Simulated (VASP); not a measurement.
# A VASP study of MnAs (PBE + D3(BJ) + U): structure first, properties next, part 2 of 2

How well does PBE + D3(BJ) + U reproduce what experiment finds for MnAs? The cell is relaxed first, and properties follow on it. The start is a cell from a database of measured crystal structures.

VASP 6.6.1, plane waves and PAW; the level of theory is named at each step.

Still holding for the runs below: The magnetic order is the lowest of the few collinear ones that converged above; longer or canted patterns were not tried. A U on the itinerant d states of such a compound is hard to justify; it moves the bands at the Fermi level and favours large moments.

So far, moment of the cell, from the last line of the log (μB): step 2 (magnetic order: ferromagnetic) 7.70; step 8 (full relaxation (PBE + D3(BJ) + U)) 7.99; step 9 (second relaxation) 7.99. The relaxed cell has a = 3.762, c = 5.972 Å (conventional setting).

The database entry behind the starting cell differs from later determinations by our own check (0.1 to 0.3 % short, probably kX units), so it need not match the best structure at ambient conditions.

### 11. Bands along the symmetry lines (PBE + D3(BJ) + U)

The mesh alone shows little of the dispersion and can miss band extrema, so KPOINTS_OPT adds a path through the symmetry points after the self-consistent cycle.

File INCAR:

```
SYSTEM = MnAs
PREC = Accurate
ENCUT = 400
EDIFF = 1E-06
NELM = 100
ISMEAR = 0
SIGMA = 0.05
LREAL = .FALSE.
ALGO = Normal
GGA = PE
IVDW = 12
NBANDS = 39
ISPIN = 2
MAGMOM = 4.131 4.131 -0.197 -0.197
LDAU = .TRUE.
LDAUTYPE = 2
LDAUL = 2 -1
LDAUU = 3 0
LDAUJ = 0 0
LDAUPRINT = 1
LASPH = .TRUE.
LMAXMIX = 4
LORBIT = 11
LWAVE = .FALSE.
LCHARG = .FALSE.
KPAR = 8
```

File POSCAR:

```
MnAs
1.0
    3.7616646200      0.0000000000      0.0000000000
   -1.8808323100      3.2576971214      0.0000000000
    0.0000000000      0.0000000000      5.9717972768
Mn As
2 2
Direct
    0.0000000000      0.0000000000      0.0000000000
    0.0000000000      0.0000000000      0.5000000000
    0.3333333333      0.6666666667      0.2500000000
    0.6666666667      0.3333333333      0.7500000000
```

File KPOINTS:

```
Automatic mesh
0
Gamma
6 6 4
0 0 0
```

File KPOINTS_OPT:

```
Line mode
16
Line-mode
Reciprocal
  0.00000000   0.00000000   0.00000000 GAMMA
  0.50000000   0.00000000   0.00000000 M

  0.50000000   0.00000000   0.00000000 M
  0.33333333   0.33333333   0.00000000 K

  0.33333333   0.33333333   0.00000000 K
  0.00000000   0.00000000   0.00000000 GAMMA

  0.00000000   0.00000000   0.00000000 GAMMA
  0.00000000   0.00000000   0.50000000 A

  0.00000000   0.00000000   0.50000000 A
  0.50000000   0.00000000   0.50000000 L

  0.50000000   0.00000000   0.50000000 L
  0.33333333   0.33333333   0.50000000 H

  0.33333333   0.33333333   0.50000000 H
  0.00000000   0.00000000   0.50000000 A

  0.50000000   0.00000000   0.50000000 L
  0.50000000   0.00000000   0.00000000 M

  0.33333333   0.33333333   0.00000000 K
  0.33333333   0.33333333   0.50000000 H
```

The projector-augmented-wave data sets are Mn_pv and As (PBE family, release 64).

The run is started by

```
$ mpirun -np 8 vasp_std
```

It took 62 s on 8 MPI ranks of AMD EPYC 7R43, shared host; peak memory 2.2 GiB; 8.1 min of CPU time.

Spin-orbit coupling is off here; it would split degenerate levels.

Numbers from this step:

* bands: 39
* pressure: -0.006201 GPa

Spin up. The electronic bands at the labelled points (eV, zero at the Fermi level; # counts the bands kept):

```csv
point,#11,#12,#13,#14,#15,#16,#17,#18
Γ,-2.77,0.58,0.58,1.12,2.03,2.03,3.60,3.95
0.47 of the way,-2.82,-2.26,-0.63,-0.38,1.30,2.15,4.56,5.47
M,-3.75,-3.24,-2.31,-1.87,-0.18,2.19,4.11,4.19
0.47 of the way,-3.54,-3.30,-2.58,-1.38,-0.31,0.56,3.02,5.42
K,-3.78,-2.93,-1.25,-1.25,-1.00,-1.00,1.91,8.10
0.47 of the way,-2.94,-2.80,-2.15,0.39,0.50,1.10,4.10,6.15
Γ,-2.77,0.58,0.58,1.12,2.03,2.03,3.60,3.95
0.47 of the way,-2.79,-0.15,0.84,0.84,1.91,1.91,3.92,4.84
A,-2.12,-2.12,1.46,1.46,1.46,1.46,4.79,4.79
0.47 of the way,-1.92,-1.92,-0.53,-0.53,0.66,0.66,4.58,4.58
L,-3.67,-3.67,-0.12,-0.12,0.32,0.32,3.34,3.34
0.47 of the way,-3.65,-3.65,-1.70,-1.70,1.29,1.29,4.00,4.00
H,-3.39,-3.39,-2.85,-2.85,1.77,1.77,4.79,4.79
0.47 of the way,-2.10,-2.10,-1.37,-1.37,0.52,0.52,5.43,5.43
A,-2.12,-2.12,1.46,1.46,1.46,1.46,4.79,4.79
jump to L,-3.67,-3.67,-0.12,-0.12,0.32,0.32,3.34,3.34
0.47 of the way,-3.68,-3.66,-1.25,-1.16,0.63,1.20,2.78,4.22
M,-3.75,-3.24,-2.31,-1.87,-0.18,2.19,4.11,4.19
jump to K,-3.78,-2.93,-1.25,-1.25,-1.00,-1.00,1.91,8.10
0.53 of the way,-3.64,-3.44,-2.36,-2.36,0.63,0.63,3.23,6.27
H,-3.39,-3.39,-2.85,-2.85,1.77,1.77,4.79,4.79
```

Of the projections kept (Mn, As), the largest for each band there; the rest of the weight can lie on other orbitals:

```csv
point,#11,#12,#13,#14,#15,#16,#17,#18
Γ,Mn 0.94,As 0.85,As 0.85,As 0.92,As 0.62,As 0.62,As 0.59,As 0.57
M,Mn 1.00,As 0.74,Mn 0.81,As 0.78,Mn 0.72,As 0.63,Mn 0.72,As 0.51
K,Mn 1.00,As 0.66,Mn 0.58,Mn 0.58,Mn 0.65,Mn 0.65,Mn 0.88,As 0.63
Γ,Mn 0.94,As 0.85,As 0.85,As 0.92,As 0.62,As 0.62,As 0.59,As 0.57
A,Mn 0.50,Mn 0.50,As 0.70,As 0.70,As 0.70,As 0.70,Mn 0.52,Mn 0.52
L,Mn 0.93,Mn 0.93,As 0.56,As 0.56,As 0.52,As 0.52,Mn 0.54,Mn 0.54
```

Spin down. The electronic bands at the labelled points (eV, zero at the Fermi level; # counts the bands kept):

```csv
point,#3,#4,#5,#6,#7,#8,#9,#10
Γ,-2.11,0.17,0.42,0.42,0.86,1.09,1.09,1.11
0.47 of the way,-2.63,-2.15,-0.99,-0.97,0.26,1.35,1.74,2.17
M,-3.20,-2.73,-2.09,-1.89,-0.18,1.59,1.66,2.13
0.47 of the way,-3.10,-3.06,-2.65,-2.39,0.76,1.66,1.75,2.06
K,-3.88,-2.83,-2.74,-2.74,1.39,1.88,1.88,1.88
0.47 of the way,-3.62,-2.56,-1.75,-1.48,0.66,1.50,2.09,2.11
Γ,-2.11,0.17,0.42,0.42,0.86,1.09,1.09,1.11
0.47 of the way,-1.94,-0.82,-0.40,-0.40,0.93,1.24,1.24,1.91
A,-1.35,-1.35,-1.35,-1.35,1.64,1.64,1.64,1.64
0.47 of the way,-2.00,-2.00,-1.65,-1.65,1.09,1.09,1.73,1.73
L,-2.07,-2.07,-1.98,-1.98,0.91,0.91,2.21,2.21
0.47 of the way,-3.03,-3.03,-1.83,-1.83,1.19,1.19,2.05,2.05
H,-4.30,-4.30,-1.81,-1.81,1.53,1.53,1.87,1.87
0.47 of the way,-2.36,-2.36,-1.88,-1.88,1.15,1.15,1.66,1.66
A,-1.35,-1.35,-1.35,-1.35,1.64,1.64,1.64,1.64
jump to L,-2.07,-2.07,-1.98,-1.98,0.91,0.91,2.21,2.21
0.47 of the way,-2.71,-2.07,-2.05,-1.92,0.18,1.48,1.86,2.22
M,-3.20,-2.73,-2.09,-1.89,-0.18,1.59,1.66,2.13
jump to K,-3.88,-2.83,-2.74,-2.74,1.39,1.88,1.88,1.88
0.53 of the way,-4.31,-3.42,-2.17,-2.17,1.56,1.66,1.66,2.05
H,-4.30,-4.30,-1.81,-1.81,1.53,1.53,1.87,1.87
```

Of the projections kept (Mn, As), the largest for each band there; the rest of the weight can lie on other orbitals:

```csv
point,#3,#4,#5,#6,#7,#8,#9,#10
Γ,Mn 0.53,Mn 0.97,As 0.90,As 0.90,As 0.94,Mn 0.97,Mn 0.97,Mn 0.96
M,As 0.80,As 0.52,Mn 0.54,As 0.83,Mn 0.94,Mn 0.96,Mn 0.98,Mn 0.98
K,As 0.65,As 0.73,As 0.67,As 0.67,Mn 0.96,Mn 0.95,Mn 0.95,Mn 0.93
Γ,Mn 0.53,Mn 0.97,As 0.90,As 0.90,As 0.94,Mn 0.97,Mn 0.97,Mn 0.96
A,Mn 0.52,Mn 0.52,Mn 0.52,Mn 0.52,Mn 0.98,Mn 0.98,Mn 0.98,Mn 0.98
L,As 0.57,As 0.57,As 0.59,As 0.59,Mn 0.94,Mn 0.94,Mn 0.97,Mn 0.97
```

There is no gap at this level.

### 12. Total and projected DOS (PBE + D3(BJ) + U)

A density of states needs more k-points than a total energy; ISMEAR = -5 takes tetrahedra, and LORBIT projects the states on the PAW spheres. The mesh is finer than in the run before.

Edit INCAR of step 11 so:

```diff
@@ -5,3 +5,3 @@
 NELM = 100
-ISMEAR = 0
+ISMEAR = -5
 SIGMA = 0.05
@@ -26 +26,2 @@
 KPAR = 8
+NEDOS = 2001
```

POSCAR is that of step 11.

File KPOINTS:

```
Automatic mesh
0
Gamma
9 9 5
0 0 0
```

The run is started by

```
$ mpirun -np 8 vasp_std
```

Run time: 24 s. Hardware: 8 MPI ranks; peak memory 2 GiB; 3.1 min of CPU time.

With tetrahedra the forces and stress of a metal are not exact derivatives of the energy.

This step gave:

| Property | Result |
| --- | --- |
| SCF cycles | 14 |
| irreducible k-points | 36 |
| free energy (TOTEN) | -26.28 eV |
| Fermi energy | 6.353 eV |
| pressure | -0.08797 GPa |
| moment of the cell, from the last line of the log | 7.976 μB |
| DOS at the Fermi level | 0.9765 states/eV/cell |

The density of states has structure finer than the step of the table below, so its rows give means over 0.5 eV, whole bins alone (the curve runs from -12.0 to 4.75 eV). Peaks (eV: height): total down 1.74: 5.12, 1.98: 5.62, 2.44: 4.51, 2.59: 6.83; total up -5.19: 6.98, -5.04: 6.74, -4.73: 6.23, -4.19: 8.04; Mn d up -5.19: 5.18, -5.04: 5.09, -4.19: 7.21, -2.88: 1.31; Mn d down 1.74: 3.94, 2.13: 4.61, 2.44: 3.60, 2.59: 5.71; As p up -5.73: 0.376, -5.04: 0.392, 0.36: 0.483, 0.97: 0.552.

States under -12.0 eV and over 4.7 eV are left out. Table of density of states by energy, zero at the Fermi level; means over each step; 7 of 12 lines; values in states/eV/cell:

```csv
energy (eV),total down,total up,Mn d up,Mn d down,As p up,As p down,Mn p up
-11.5,0.716,0.594,0.00809,0.00444,0.00336,0.00356,0.0101
-11.0,1.65,1.43,0.0477,0.0247,0.00431,0.00400,0.0288
-10.5,0.980,1.42,0.0906,0.0276,0.00112,8.4e-4,0.0227
-10.0,0,0,0,0,0,0,0
-9.5,0,0,0,0,0,0,0
-9.0,0,0,0,0,0,0,0
-8.5,0,0,0,0,0,0,0
-8.0,0,0,0,0,0,0,0
-7.5,0,0,0,0,0,0,0
-7.0,0,0,0,0,0,0,0
-6.5,0,0.378,0.117,0,0.0543,0,0.00323
-6.0,0.00155,1.53,0.549,4.8e-5,0.219,3.9e-4,0.0230
-5.5,0.546,2.65,1.55,0.0200,0.256,0.133,0.0298
-5.0,1.29,5.07,3.77,0.0516,0.306,0.329,0.0391
-4.5,1.02,6.17,5.13,0.0540,0.185,0.271,0.0493
-4.0,0.788,4.31,3.72,0.0506,0.0977,0.215,0.0203
-3.5,0.894,1.32,0.767,0.0634,0.132,0.258,0.0356
-3.0,1.22,1.30,0.677,0.116,0.162,0.365,0.0407
-2.5,2.08,1.28,0.512,0.355,0.216,0.641,0.0561
-2.0,2.59,0.787,0.260,0.601,0.154,0.816,0.0404
-1.5,0.995,0.944,0.246,0.239,0.222,0.310,0.0519
-1.0,0.390,0.967,0.234,0.100,0.249,0.121,0.0602
-0.5,0.137,0.834,0.178,0.0351,0.238,0.0442,0.0515
0.0,0.200,1.03,0.221,0.109,0.305,0.0119,0.0538
0.5,0.939,1.11,0.216,0.594,0.365,0.0270,0.0565
1.0,1.59,1.30,0.250,1.13,0.474,0.0228,0.0480
1.5,2.93,0.825,0.165,2.21,0.330,0.0494,0.0198
2.0,4.48,0.147,0.0291,3.56,0.0602,0.0839,0.00208
2.5,3.92,0.0535,0.00244,3.15,0.00285,0.128,0.00219
3.0,2.57,0.216,0.00842,1.92,0.0166,0.160,0.0120
3.5,2.51,0.525,0.0247,1.63,0.0498,0.277,0.0350
4.0,0.878,0.601,0.0284,0.506,0.0501,0.139,0.0461
```

The finer mesh and the other smearing move the Fermi level by +0.09 eV from the 6×6×4 run, one measure of the sampling error in the zero of the bands above. Of the states within 0.3 eV of the Fermi level, the largest shares in the PAW spheres are Mn d 27 % and As p 26 %. The rest lies in smaller channels or between the spheres.

### 13. Independent-particle dielectric function (PBE + D3(BJ) + U)

LOPTICS sums transitions from filled to empty bands. NBANDS is raised for it.

Edit INCAR of step 12 so:

```diff
@@ -5,3 +5,3 @@
 NELM = 100
-ISMEAR = -5
+ISMEAR = 0
 SIGMA = 0.05
@@ -11,3 +11,3 @@
 IVDW = 12
-NBANDS = 39
+NBANDS = 50
 ISPIN = 2
@@ -26,2 +26,4 @@
 KPAR = 8
-NEDOS = 2001
+LOPTICS = .TRUE.
+NEDOS = 1500
+CSHIFT = 0.1
```

POSCAR is that of step 12.

KPOINTS is that of step 12.

The run is started by

```
$ mpirun -np 8 vasp_std
```

It took 34 s on 8 MPI ranks; peak memory 3.5 GiB; 4.3 min of CPU time.

These are independent-particle spectra without excitons or local fields, and fine structure depends on the mesh and on CSHIFT. The intraband (Drude) part is not in this spectrum.

This step gave:

* SCF cycles: 16
* bands: 50
* energy at zero smearing: -26.28 eV
* Fermi energy: 6.314 eV
* pressure: -0.2344 GPa
* moment of the cell, from the last line of the log: 7.939 μB

The imaginary dielectric function has structure finer than the step of the table below, so its rows give means over 0.5 eV, whole bins alone (the curve runs from 0 to 25.0 eV). Peaks (eV: height): xx 0.82: 26.0, 1.58: 21.3; zz 0.76: 89.9.

Imaginary dielectric function against photon energy; means over each step:

```csv
photon energy (eV),xx,zz
0.5,11.6,36.6
1.0,21.6,45.9
1.5,19.2,20.0
2.0,12.3,10.6
2.5,11.2,10.4
3.0,9.60,14.2
3.5,7.92,9.70
4.0,7.68,7.96
4.5,8.06,8.36
5.0,8.69,7.55
5.5,8.52,7.73
6.0,8.20,6.41
6.5,5.09,3.91
7.0,4.52,4.12
7.5,4.42,4.17
8.0,3.60,4.08
8.5,2.93,2.73
9.0,3.23,2.49
9.5,3.42,2.97
10.0,2.44,2.66
10.5,2.05,2.23
11.0,1.76,1.98
11.5,1.69,1.68
12.0,1.40,1.52
12.5,1.24,1.36
13.0,1.17,1.14
13.5,0.924,0.955
14.0,0.735,0.855
14.5,0.675,0.791
15.0,0.584,0.644
15.5,0.510,0.580
16.0,0.467,0.500
16.5,0.409,0.475
17.0,0.404,0.391
17.5,0.374,0.386
18.0,0.350,0.368
18.5,0.350,0.334
19.0,0.316,0.291
19.5,0.289,0.261
20.0,0.299,0.268
20.5,0.277,0.244
21.0,0.264,0.262
21.5,0.258,0.262
22.0,0.237,0.236
22.5,0.213,0.214
23.0,0.224,0.177
23.5,0.192,0.188
24.0,0.207,0.212
24.5,0.208,0.199
```

Real dielectric function against photon energy:

```csv
photon energy (eV),xx,zz
0,35.3,56.6
1,16.0,-13.2
2,3.86,2.09
3,2.41,1.91
4,2.66,0.640
5,0.851,-0.863
6,-2.32,-2.78
7,-0.534,0.588
8,-1.74,-1.42
9,-0.921,-0.864
10,-1.70,-1.40
11,-1.29,-1.24
12,-1.01,-0.920
13,-0.809,-0.882
14,-0.577,-0.618
15,-0.348,-0.456
16,-0.190,-0.272
17,0.0297,-0.0893
18,0.104,0.0136
19,0.177,0.123
20,0.277,0.237
21,0.338,0.326
22,0.391,0.364
23,0.422,0.420
24,0.462,0.451
```

### 14. Electric field gradients (PBE + D3(BJ) + U)

Field gradients probe how far the charge around each nucleus departs from cubic symmetry; LASPH keeps the non-spherical terms inside the spheres.

Edit INCAR of step 13 so:

```diff
@@ -3,3 +3,3 @@
 ENCUT = 400
-EDIFF = 1E-06
+EDIFF = 1E-07
 NELM = 100
@@ -11,3 +11,3 @@
 IVDW = 12
-NBANDS = 50
+NBANDS = 31
 ISPIN = 2
@@ -26,4 +26,2 @@
 KPAR = 8
-LOPTICS = .TRUE.
-NEDOS = 1500
-CSHIFT = 0.1
+LEFG = .TRUE.
```

POSCAR is that of step 13.

File KPOINTS:

```
Automatic mesh
0
Gamma
6 6 4
0 0 0
```

The run is started by

```
$ mpirun -np 8 vasp_std
```

Wall time 15 s (8 MPI ranks); peak memory 1.8 GiB.

Numbers from this step:

```yaml
scf_cycles: 18
bands: 31
irreducible_k_points: 21
free_energy_toten: -26.25 eV
energy_at_zero_smearing: -26.25 eV
fermi_energy: 6.266 eV
pressure: -0.01386 GPa
moment_of_the_cell_from_the_last_line_of_the_log: 7.993 μB
```

Electric field gradients, by row:

```csv
atom,Vxx (V/Å²),Vyy (V/Å²),Vzz (V/Å²),asymmetry
Mn1,5.377,5.367,-10.74,0.001
Mn2,5.377,5.367,-10.74,0.001
As3,0.512,0.511,-1.023,0.001
As4,0.512,0.511,-1.023,0.001
```

The largest gradient, -10.74 V/Å², sits on Mn1 and like sites; times the quadrupole moment of a nucleus that has one, it gives the coupling that NMR and NQR see.

### 15. What came out

```yaml
relaxed_volume: 18.30 Å³/atom
relaxed_conventional_cell_a_b_c: 3.762, 3.762, 5.972 Å; angles 90.0, 90.0, 120.0°
space_group_after_relaxing_within_0p02_a: P6_3/mmc (No. 194)
moment_of_the_cell_9x9x5_mesh: 7.98 μB
largest_site_moment_9x9x5_mesh: 4.13 μB on Mn1
band_gap: none, a metal
dos_at_the_fermi_level: 0.977 states/eV/cell
largest_field_gradient_vzz: -10.74 V/Å² on Mn1
```

With PBE + D3(BJ) + U, MnAs relaxes to 18.30 Å³/atom in space group P6_3/mmc, comes out as a metal and keeps moments of up to 4.13 μB (9×9×5 mesh). Against the listed cell the volume lies +7.9 % (a +1.4 %, c +4.9 %). Bands along the symmetry lines (PBE + D3(BJ) + U), spin up: Of the bands kept, 5 cross the Fermi level on this path. Bands along the symmetry lines (PBE + D3(BJ) + U), spin down: Of the bands kept, 4 cross the Fermi level on this path. Spin-orbit coupling is left out; it would split some degenerate bands. The k-sampling is coarse for a metal, so the Fermi level, moments, pressures and the shape of the cell carry errors. Only a few collinear orders were tried, on the cell as listed. In such a metal, moments, volume and the states at the Fermi level hinge on the chosen U. No search among competing phases was made, and a listed structure need not be the one stable at ambient conditions. All values are for a static lattice at zero temperature.

Computed beside measured:

```
                                            quantity  measured  PBE with D3(BJ), DFT+U
                              lattice constant a (Å)   3.72132          3.762 (+1.1 %)
                              lattice constant c (Å)   5.70548          5.972 (+4.7 %)
moment of Mn (spin moment of the cell, by atom) (μB)       3.4          3.99 (+17.3 %)
```

Measured values from pmc:11337163 (2024) and arxiv:2408.07781 (2024).

How well it matches: The lattice constant a is off by +1.1 %. The lattice constant c is off by +4.7 %. The moment of Mn is off by +17.3 %. Zero-point motion and thermal expansion (measured at up to 298 K) are not in the computed lattice constants.

[Lines on the potential files, build, host, timing and source positions are cut from VASP's logs without a mark.]

[Logs are printed without paths, hosts, clocks, repeated set-up lines and the standing remarks that a program may print on its own settings, such as how far it seeks lower states.]

[Hosts, paths, dates, database ids (printed as entryN), source tags and the programs' standing remarks are cut or masked in the printed files.]

[A measured line is paired with the nearest computed mode of its activity, which favours agreement.]

[In band tables of VASP the shares of atoms and orbitals are scaled to a sum of 1 inside the atoms' spheres.]
